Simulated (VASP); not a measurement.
# ScCo (Pm-3m) in VASP: single point with PBEsol

Aim: the single point of ScCo with PBEsol.

Everything below comes from runs of VASP 6.6.1. Logs are shortened: lines on timing, memory, paths and dates and some standing lists are left out, and cuts for length are marked.

## (1) The cell of the first run

The structure is cubic, space group Pm-3m (No. 221). The conventional cell has a = 3.145 Å, b = 3.145 Å, c = 3.145 Å, α = 90.00°, β = 90.00°, γ = 90.00°. Within 3.6 Å of Sc (site symmetry m-3m) lie 8 Co at 2.72 Å and 6 Sc at 3.15 Å. Within 3.6 Å of Co (site symmetry m-3m) lie 8 Sc at 2.72 Å and 6 Co at 3.15 Å.

## (2) Single point, PBEsol, collinear spin, ferromagnetic start

File INCAR:

```
PREC     = Accurate       # precision mode
ENCUT    = 520            # plane-wave cutoff, eV
EDIFF    = 1E-6           # SCF threshold, eV
ISMEAR   = -1             # smearing method
SIGMA    = 0.1            # smearing width, eV
LREAL    = F              # projectors in reciprocal space
LASPH    = T              # aspherical terms in the spheres
NELM     = 150            # most SCF steps
ALGO     = Normal         # electronic algorithm
ISIF     = 2              # what is computed and relaxed
LWAVE    = F              # write WAVECAR
LCHARG   = F              # write CHGCAR
ISPIN    = 2              # spin polarisation
MAGMOM   = 0 2            # initial moments
LORBIT   = 11             # projections on sites
LMAXMIX  = 4              # l up to which the mixer works
GGA      = PS             # functional
NBANDS   = 21             # bands
```

File KPOINTS:

```
Automatic mesh
0
Gamma
  12 12 12
```

File POSCAR:

```
ScCo
1.0
    3.1450000000      0.0000000000      0.0000000000
    0.0000000000      3.1450000000      0.0000000000
    0.0000000000      0.0000000000      3.1450000000
Sc Co
1 1
Direct
    0.5000000000      0.5000000000      0.5000000000
    0.0000000000      0.0000000000      0.0000000000
```

Potentials or basis: VASP PAW PBE potentials, release 64 (Sc_sv, Co).

The run is started by

```
cat potpaw_PBE.64/Sc_sv/POTCAR potpaw_PBE.64/Co/POTCAR > POTCAR
mpirun -np 1 vasp_std > vasp.out
```

OUTCAR:

```text
PREC = Accurate
   ENCUT = 520
   EDIFF = 1E-6
   ISMEAR = -1
   LREAL = F
   LASPH = T
   NELM = 150
   ISIF = 2
   ISPIN = 2
   LORBIT = 11
   GGA = PS

 ion  position               nearest neighbor table
   1  0.500  0.500  0.500-   2 2.72   2 2.72   2 2.72   2 2.72   2 2.72   2 2.72   2 2.72   2 2.72

   2  0.000  0.000  0.000-   1 2.72   1 2.72   1 2.72   1 2.72   1 2.72   1 2.72   1 2.72   1 2.72

  LATTYP: Found a simple cubic cell.
 ALAT       =     3.1450000000

  Lattice vectors:

 A1 = (   3.1450000000,   0.0000000000,   0.0000000000)
 A2 = (   0.0000000000,   3.1450000000,   0.0000000000)
 A3 = (   0.0000000000,   0.0000000000,   3.1450000000)

Analysis of symmetry for initial positions (statically):
=====================================================================
 Subroutine PRICEL returns:
 Original cell was already a primitive cell.

 Routine SETGRP: Setting up the symmetry group for a
 simple cubic supercell.

 Subroutine GETGRP returns: Found 48 space group operations
 (whereof 48 operations were pure point group operations)
 out of a pool of 48 trial point group operations.

The static configuration has the point symmetry O_h .

Analysis of symmetry for dynamics (positions and initial velocities):
=====================================================================
 Subroutine PRICEL returns:
 Original cell was already a primitive cell.

 Routine SETGRP: Setting up the symmetry group for a
 simple cubic supercell.

 Subroutine GETGRP returns: Found 48 space group operations
 (whereof 48 operations were pure point group operations)
 out of a pool of 48 trial point group operations.

The dynamic configuration has the point symmetry O_h .

Analysis of structural, dynamic, and magnetic symmetry:
=====================================================================
 Subroutine PRICEL returns:
 Original cell was already a primitive cell.

 Routine SETGRP: Setting up the symmetry group for a
 simple cubic supercell.

 Subroutine GETGRP returns: Found 48 space group operations
 (whereof 48 operations were pure point group operations)
 out of a pool of 48 trial point group operations.

The overall configuration has the point symmetry O_h .

 Subroutine INISYM returns: Found 48 space group operations
 (whereof 48 operations are pure point group operations),
 and found     1 'primitive' translations

----------------------------------------------------------------------------------------

                                     Primitive cell

  volume of cell :      31.1073

  direct lattice vectors                    reciprocal lattice vectors
     3.145000000  0.000000000  0.000000000     0.317965024  0.000000000  0.000000000
     0.000000000  3.145000000  0.000000000     0.000000000  0.317965024  0.000000000
     0.000000000  0.000000000  3.145000000     0.000000000  0.000000000  0.317965024

  length of vectors
     3.145000000  3.145000000  3.145000000     0.317965024  0.317965024  0.317965024

  position of ions in fractional coordinates (direct lattice)
     0.500000000  0.500000000  0.500000000
     0.000000000  0.000000000  0.000000000

  ion indices of the primitive-cell ions
   primitive index   ion index
                 1           1
                 2           2

----------------------------------------------------------------------------------------

 KPOINTS: Automatic mesh

Automatic generation of k-mesh.
 Grid dimensions read from file:
 generate k-points for:   12   12   12

 Generating k-lattice:

  Cartesian coordinates                     Fractional coordinates (reciprocal lattice)
     0.026497085  0.000000000  0.000000000     0.083333333  0.000000000  0.000000000
     0.000000000  0.026497085  0.000000000     0.000000000  0.083333333  0.000000000
     0.000000000  0.000000000  0.026497085     0.000000000  0.000000000  0.083333333

  Length of vectors
     0.026497085  0.026497085  0.026497085

  Shift w.r.t. Gamma in fractional coordinates (k-lattice)
     0.000000000  0.000000000  0.000000000

 Subroutine IBZKPT returns following result:
 ===========================================

 Found     84 irreducible k-points:

 Following reciprocal coordinates:
            Coordinates               Weight
  0.000000  0.000000  0.000000      1.000000
  0.083333  0.000000  0.000000      6.000000
  0.166667  0.000000  0.000000      6.000000
  0.250000  0.000000  0.000000      6.000000
  0.333333  0.000000  0.000000      6.000000
  0.416667  0.000000  0.000000      6.000000
[... 16 lines left out ...]
  0.333333  0.333333  0.000000     12.000000
  0.416667  0.333333  0.000000     24.000000
 [... further k-points ...]
   k-points           NKPTS =     84   k-points in BZ     NKDIM =     84   number of bands    NBANDS=     21
   number of dos      NEDOS =    301   number of ions     NIONS =      2
   total plane-waves  NPLWV =  13824
   dimension x,y,z NGX =    24 NGY =   24 NGZ =   24
   dimension x,y,z NGXF=    48 NGYF=   48 NGZF=   48
   ions per type =               1   1
   NGX,Y,Z   is equivalent  to a cutoff of  12.69, 12.69, 12.69 a.u.
   NGXF,Y,Z  is equivalent  to a cutoff of  25.37, 25.37, 25.37 a.u.
 SYSTEM =  unknown system
   PREC   = accura    normal or accurate (medium, high low for compatibility)
   ISTART =      0    job   : 0-new  1-cont  2-samecut
   ICHARG =      2    charge: 1-file 2-atom 10-const
   ISPIN  =      2    spin polarized calculation?
   LNONCOLLINEAR =      F non collinear calculations
   LSORBIT =      F    spin-orbit coupling
   LASPH  =      T    aspherical Exc in radial PAW
   ENCUT  =  520.0 eV  38.22 Ry    6.18 a.u.   5.85  5.85  5.85*2*pi/ulx,y,z
   NELM   =    150;   NELMIN=  2; NELMDL= -5     # of ELM steps
   EDIFF  = 0.1E-05   stopping-criterion for ELM
   LREAL  =      F    real-space projection
   EDIFFG = 0.1E-04   stopping-criterion for IOM
   NSW    =      0    number of steps for IOM
   IBRION =     -1    ionic relax: 0-MD 1-quasi-New 2-CG
   NFREE  =      0    steps in history (QN), initial steepest desc. (CG)
   ISIF   =      2    stress and relaxation
   ISYM   =      2    0-nonsym 1-usesym 2-fastsym
   POTIM  = 0.5000    time-step for ionic-motion
   TEBEG  =    0.0;   TEEND  =   0.0 temperature during run
   PSTRESS=    0.0 pullay stress
   NELECT =      20.0000    total number of electrons
   NUPDOWN=      -1.0000    fix difference up-down
   EMIN   =  10.00;   EMAX   =-10.00  energy-range for DOS
   EFERMI =   0.00;   METHOD = LEGACY
   ISMEAR =    -1;   SIGMA  =   0.10  broadening in eV -4-tet -1-fermi 0-gaus
   EFERMI_NEDOS =   21; number of points for ismear=-14 and -15
   IALGO  =     38    algorithm
   IMIX   =      4    mixing-type and parameters
     AMIX     =   0.40;   BMIX     =  1.00
     AMIX_MAG =   1.60;   BMIX_MAG =  1.00
  volume/ion in A,a.u.               =      15.55       104.96
  Fermi-wavevector in a.u.,A,eV,Ry     =   1.412963  2.670113 27.163555  1.996465
  Thomas-Fermi vector in A             =   2.534658
   LORBIT       =     11    0 simple, 1 ext, 2 COOP (PROOUT), +10 PAW based schemes
   GGA     = PS    functional components
   LHFCALC =     F    Hartree Fock is set to
   AEXX    =    0.0000 exact exchange contribution
   IVDW    =     0    specifies the selected vdW correction
   LEPSILON=     F    determine dielectric tensor
   LRPA    =     F    only Hartree local field effects (RPA)
 spin polarized calculation
  energy-cutoff  :      520.00
  volume of cell :       31.11
 maximum number of plane-waves:       860
 NGX is ok and might be reduce to    24
   NGX = 11   NGY = 11   NGZ = 11

 number of electron      19.9999992 magnetization       0.0565924

 Free energy of the ion-electron system (eV)
  ---------------------------------------------------
  ext. energy  EPLUGINS =         0.00000000
  ---------------------------------------------------
  free energy    TOTEN  =       -15.03146385 eV

  energy without entropy =      -14.99356926  energy(sigma->0) =      -15.01251656

 E-fermi :   6.3112     XC(G=0): -11.8351

 val. band max:        6.3109066054   @ k =   0.5000   0.3333   0.2500
 cond. band min:       6.3436683808   @ k =   0.5000   0.4167   0.3333
 fundamental gap:      0.0327617753
 Fermi energy:         6.3112109813

 spin component 1

 k-point     1 :       0.0000    0.0000    0.0000
  band No.  band energies     occupation
      1     -42.2915      1.00000
      2     -20.8800      1.00000
      3     -20.8800      1.00000
      4     -20.8800      1.00000
      5      -0.1858      1.00000
      6       3.6360      1.00000
[... 13 lines left out ...]
     20      21.3815      0.00000
     21      23.6475      0.00000
[... 529 lines left out ...]
 k-point    24 :       0.4167    0.3333    0.0000
  band No.  band energies     occupation
      1     -42.2342      1.00000
      2     -21.1600      1.00000
      3     -21.0929      1.00000
      4     -20.8312      1.00000
      5       3.0105      1.00000
      6       3.8233      1.00000
[... 13 lines left out ...]
     20      21.2276      0.00000
     21      22.2346      0.00000

 [... further k-points ...]

 spin component 2

 k-point     1 :       0.0000    0.0000    0.0000
  band No.  band energies     occupation
      1     -42.3143      1.00000
      2     -20.9037      1.00000
      3     -20.9037      1.00000
      4     -20.9037      1.00000
      5      -0.2136      1.00000
      6       3.7155      1.00000
[... 13 lines left out ...]
     20      21.3815      0.00000
     21      23.6438      0.00000
[... 529 lines left out ...]
 k-point    24 :       0.4167    0.3333    0.0000
  band No.  band energies     occupation
      1     -42.2569      1.00000
      2     -21.1844      1.00000
      3     -21.1171      1.00000
      4     -20.8548      1.00000
      5       3.0224      1.00000
      6       3.8507      1.00000
[... 13 lines left out ...]
     20      21.1992      0.00000
     21      22.1932      0.00000

 [... further k-points ...]

------------------------ aborting loop because EDIFF is reached ----------------------------------------

  FORCE on cell =-STRESS in cart. coord.  units (eV):
  Direction    XX          YY          ZZ          XY          YZ          ZX
  --------------------------------------------------------------------------------------
  -------------------------------------------------------------------------------------
  Total       -1.5189078     -1.5189078     -1.5189078     -0.0000000     -0.0000000     -0.0000000
  in kB      -78.2312073    -78.2312073    -78.2312073     -0.0000000     -0.0000000     -0.0000000
  external PRESSURE =     -78.2312073 kB  Pullay stress =       0.0000000 kB

 VOLUME and BASIS-vectors are now :
 -----------------------------------------------------------------------------
  energy-cutoff  :      520.00
  volume of cell :       31.11
      direct lattice vectors                 reciprocal lattice vectors
     3.145000000  0.000000000  0.000000000     0.317965024  0.000000000  0.000000000
     0.000000000  3.145000000  0.000000000     0.000000000  0.317965024  0.000000000
     0.000000000  0.000000000  3.145000000     0.000000000  0.000000000  0.317965024

 POSITION                                       TOTAL-FORCE (eV/Angst)
 -----------------------------------------------------------------------------------
      1.57250      1.57250      1.57250         0.000000      0.000000      0.000000
      0.00000      0.00000      0.00000         0.000000      0.000000      0.000000
 -----------------------------------------------------------------------------------
    total drift:                                0.000000      0.000000     -0.000000

  FREE ENERGIE OF THE ION-ELECTRON SYSTEM (eV)
  ---------------------------------------------------
  free  energy   TOTEN  =       -15.0314638491 eV

  energy  without entropy=      -14.9935692643  energy(sigma->0) =      -15.01251656

 total charge

# of ion       s       p       d       tot
------------------------------------------
    1        2.283   6.184   1.098   9.564
    2        0.483   0.322   7.366   8.171
--------------------------------------------------
tot          2.766   6.506   8.463  17.735

 magnetization (x)

# of ion       s       p       d       tot
------------------------------------------
    1       -0.002  -0.004  -0.027  -0.033
    2        0.002  -0.007   0.117   0.113
--------------------------------------------------
tot          0.000  -0.011   0.090   0.079
```

Run time: 1.8 min. Hardware: 1 thread of Intel Xeon Platinum 8488C (Sapphire Rapids), shared host; peak memory 0.21 GiB.

Results:

| Quantity | Value |
| --- | --- |
| Free energy | -15.0315 eV |
| Pressure | -7.8 GPa |
| Net moment | 0.06 μB per cell |
| Site moments | Sc -0.03; Co +0.11 μB |
| Valence electrons inside the program's atomic spheres | Sc 9.56; Co 8.17 |

Caveat: the cell stands under tension; the PAW data sets were made with another functional, which shifts forces and pressure a little.
